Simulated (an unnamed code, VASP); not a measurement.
# CuCl: VASP beside the unnamed code, part 2 of 2

Aim: how closely do two programs agree when they are given the same cell, functional and k mesh? Of the first pair: The structure shown is the end of the unnamed-code relaxation below.

VASP 6.6.1 and the unnamed code.

So far: The starting structure; the unnamed code: relaxation, LDA; VASP: single point, LDA; Side by side.

## Step 5: VASP: relaxation of cell and atoms, LDA

Level of this step: LDA, no spin polarisation; plane waves and PAW (Cu, Cl) (VASP).

The relaxed volume is the usual yardstick between codes: in a stiff, nearly cubic crystal its relative difference is about their pressure difference at one cell divided by the bulk modulus. Its start cell is another than that of the pair before, and may be another structure of the material.

INCAR reads:

```
SYSTEM = CuCl
PREC = Accurate
ENCUT = 600
EDIFF = 1E-07
NELM = 120
ISMEAR = 0
SIGMA = 0.02
LREAL = .FALSE.
ALGO = Normal
GGA = CA
NBANDS = 15
LASPH = .TRUE.
LORBIT = 11
LWAVE = .FALSE.
LCHARG = .FALSE.
ISIF = 3
IBRION = 2
NSW = 80
EDIFFG = -0.005
GGA_COMPAT = .FALSE.
NELMIN = 4
EFERMI = MIDGAP
```

POSCAR reads:

```
CuCl
1.0
    1.8421890000      1.0635880000      3.0030760000
   -1.8421890000      1.0635880000      3.0030760000
    0.0000000000     -2.1271770000      3.0030760000
Cu Cl
1 1
Direct
    0.9912884211      0.9912884211      0.9912879551
    0.2417119803      0.2417119803      0.2417118667
```

KPOINTS reads:

```
Automatic mesh
0
Gamma
9 9 9
0 0 0
```

Potentials, in the order of the species: Cu and Cl (LDA family, release 64).

Started as:

```bash
$ mpirun -np 1 vasp_std
```

Numbers of over 12 decimals in the logs are rounded to 6 here.

Output:

```text
[... set-up lines as in an earlier step ...]
 entering main loop
       N       E                     dE             d eps       ncg     rms          rms(c)
DAV:   1     0.123206861524E+03    0.12321E+03   -0.94334E+03  2564   0.176E+03
DAV:   2     0.256514298571E+01   -0.12064E+03   -0.11099E+03  2767   0.305E+02
DAV:   3    -0.781903357726E+01   -0.10384E+02   -0.10180E+02  3308   0.919E+01
DAV:   4    -0.808316708989E+01   -0.26413E+00   -0.26388E+00  3037   0.137E+01
[...]
DAV:  12    -0.780452372271E+01    0.23663E-05   -0.48396E-06  3762   0.253E-02    0.893E-03
DAV:  13    -0.780452318240E+01    0.54031E-06   -0.17415E-06  4085   0.358E-02    0.247E-03
DAV:  14    -0.780452317780E+01    0.45998E-08   -0.20320E-07  2671   0.687E-03
   1 F= -.78045232E+01 E0= -.78045232E+01  d E =-.780452E+01
[...]
N       E                     dE             d eps       ncg     rms          rms(c)
DAV:   1    -0.781363135650E+01   -0.91082E-02   -0.13191E-01  2550   0.836E+00    0.733E-01
[...]
DAV:   7    -0.780470346640E+01   -0.89570E-07   -0.14358E-06  2830   0.903E-03    0.294E-03
DAV:   8    -0.780470340578E+01    0.60617E-07   -0.22064E-07  3625   0.114E-02
   2 F= -.78047034E+01 E0= -.78047034E+01  d E =-.180228E-03
 trial-energy change:   -0.000180  1 .order   -0.000184   -0.000448    0.000080
 step:   0.8428(harm=  0.8485)  dis= 0.00005  next Energy=    -7.804710 (dE=-0.187E-03)
[...]
N       E                     dE             d eps       ncg     rms          rms(c)
DAV:   1    -0.780493260752E+01   -0.22914E-03   -0.32526E-03  2606   0.131E+00    0.117E-01
DAV:   2    -0.780478200715E+01    0.15060E-03   -0.14948E-03  2606   0.118E+00    0.419E-02
DAV:   3    -0.780471676749E+01    0.65240E-04   -0.27672E-04  2606   0.567E-01    0.202E-02
DAV:   4    -0.780471124020E+01    0.55273E-05   -0.18900E-05  4170   0.540E-02    0.957E-03
DAV:   5    -0.780471028568E+01    0.95452E-06   -0.24607E-06  4157   0.437E-02    0.304E-03
DAV:   6    -0.780470998501E+01    0.30066E-06   -0.62777E-07  4049   0.123E-02    0.985E-04
DAV:   7    -0.780470998644E+01   -0.14297E-08   -0.38970E-08  1485   0.169E-03
   3 F= -.78047100E+01 E0= -.78047100E+01  d E =-.186809E-03
[...]
reached required accuracy - stopping structural energy minimisation
```

From OUTCAR (step 5):

```text
  Total       -0.0014407     -0.0014407      0.0045479      0.0000000     -0.0000000      0.0000000
  in kB       -0.0650720     -0.0650720      0.2054059      0.0000000     -0.0000000      0.0000000
  external PRESSURE =       0.0250873 kB  Pullay stress =       0.0000000 kB

 POSITION                                       TOTAL-FORCE (eV/Angst)
 -----------------------------------------------------------------------------------
      0.00000     -0.00000      8.94620         0.000000     -0.000000      0.002079
      0.00000     -0.00000      2.18135        -0.000000      0.000000     -0.002079
 -----------------------------------------------------------------------------------
    total drift:                                0.000000     -0.000410     -0.000017

  FREE ENERGIE OF THE ION-ELECTRON SYSTEM (eV)
  ---------------------------------------------------
  free  energy   TOTEN  =        -7.8047099864 eV

  energy  without entropy=       -7.8047099864  energy(sigma->0) =       -7.80470999

 reached required accuracy - stopping structural energy minimisation

[... 1 part as in an earlier step ...]

[... 2 further parts left out ...]
[key lines of the parts left out:]
E-fermi :   5.0336
```

The run keeps the 6 symmetry operations of its start, so it cannot find a distortion of lower symmetry.

## Step 6: unnamed code: relaxation of cell and atoms, LDA

The same cell, functional (in two slightly different forms), mesh and smearing now go to the unnamed code, which takes its cutoff from its data sets.

The cell is taken from a series of runs on this material, whose earlier steps may have relaxed, scaled, displaced or heated it; both programs get it as it stands.

input.yaml reads:

```yaml
crystal:
  lattice:
    - [1.8421888924, 1.063588253, 3.0030764874]
    - [-1.8421888924, 1.063588253, 3.0030764874]
    - [0.0, -2.1271765059, 3.0030764874]
  atoms:
    - { symbol: Cu, position: [0.9912881128, 0.9912881128, 0.9912881128] }
    - { symbol: Cl, position: [0.2417118872, 0.2417118872, 0.2417118872] }
kpoints:
  mp_grid: { grid: [9, 9, 9] }
hamiltonian:
  xc: lda
  pseudopotentials: { kind: paw, paw: { folder: soft_1 }, xc_functional: pbe }
scf:
  occupations: { method: gaussian, width: 0.02 }
output:
  forces: true
  stress: true
  eigenvalues: true
  write_density: true
  write_potential: true
  elf: true
  volumetric_format: npy
relax:
  adjacent_minimum: "off"
  f_tol: 0.005
  max_steps: 80
  cell: { stress_tol: 0.05 }
```

Started as:

```bash
$ dft run input.yaml --threads 4 --pin off --max-ram 10240MiB --backend cpu --events-out ev --progress --plain --runs-dir out
```

Output:

```text
[...]
Crystal: 2 atoms, lattice volume = 35.304 Å³
Basis set: ecut = 420 eV, 701 PW (Γ)
Bands: 17, of which v1, the nominal top of the filled ones, is band 13 counted from 1 (12 counted from 0)
Symmetry: 6 space group operations
[...]
k-points: 85 of 729 (time reversal used)
[...]
k-point 84: bands = [... 9 lower, 6.5242, 6.6598, 7.5090, 7.6585, 11.8582, 14.6803, 15.7474, 15.9758]
--- Relaxed structure (1 steps of the walk, 1 accepted, 1 SCFs on fresh bases) ---
[...]
cell:  # Å, volume = 35.3041 Å³
    - [1.842189, 1.063588, 3.003076]
    - [-1.842189, 1.063588, 3.003076]
    - [0.0, -2.127177, 3.003076]
  atoms:
    - { symbol: Cu, position: [0.9912881128, 0.9912881128, 0.991288] }
    - { symbol: Cl, position: [0.2417118872, 0.2417118872, 0.241712] }
[key lines of the parts left out:]
SCF converged after 7 iterations
Free energy (F): -7600.574936 eV
Fermi energy:    8.759921 eV
P = ⅓ Tr σ = -0.0157 GPa (-0.157 kbar)
```

Run time: 2.3 s. Hardware: 4 threads of Intel Xeon 6975P-C (Granite Rapids), shared host; peak memory 0.45 GiB.

## Step 7: Differences

What differs besides the data sets and the points named for the pairs above, as far as they apply: the data sets hold 26 valence electrons in the unnamed code (on its PAW soft_1 files) and 18 in VASP; the unnamed code adds a Pulay correction to the stress that steers its cell, VASP none. Total energies have different zeros and are not compared.

The two programs side by side:

```tsv
quantity	unnamed code	VASP	difference
volume (Å³)	35.30	35.47	-0.48 %
edge a after relaxation, in the typed setting (Å)	3.680	3.686	-0.17 %
```

## Step 8: Results

| Property | Result |
| --- | --- |
| difference in gap on the k mesh (single point, LDA) | -0.028 eV |
| difference in volume (relaxation of cell and atoms, LDA) | -0.48 % |

What this shows: The difference in volume is -0.48 % (relaxation of cell and atoms, LDA), within the 1.2 % picked in this series as the mark of a large difference, as far as the stopping tolerances let one tell. The data sets hold unlike numbers of valence electrons (26 in the unnamed code and 18 in VASP), so part of the differences may come from the potentials. Such differences can come from data sets, numerical settings and the points named under the comparisons, not from the functional's error against experiment.

[Lines on the potential files, build, host, timing and source positions are cut from VASP's logs without a mark.]

[Logs are printed without paths, hosts, clocks, repeated set-up lines and the standing remarks that a program may print on its own settings, such as how far it seeks lower states.]

[Hosts, paths, dates, database ids (printed as entryN), source tags and the programs' standing remarks are cut or masked in the printed files.]

[VASP runs that did not converge can be left out without a line of their own.]
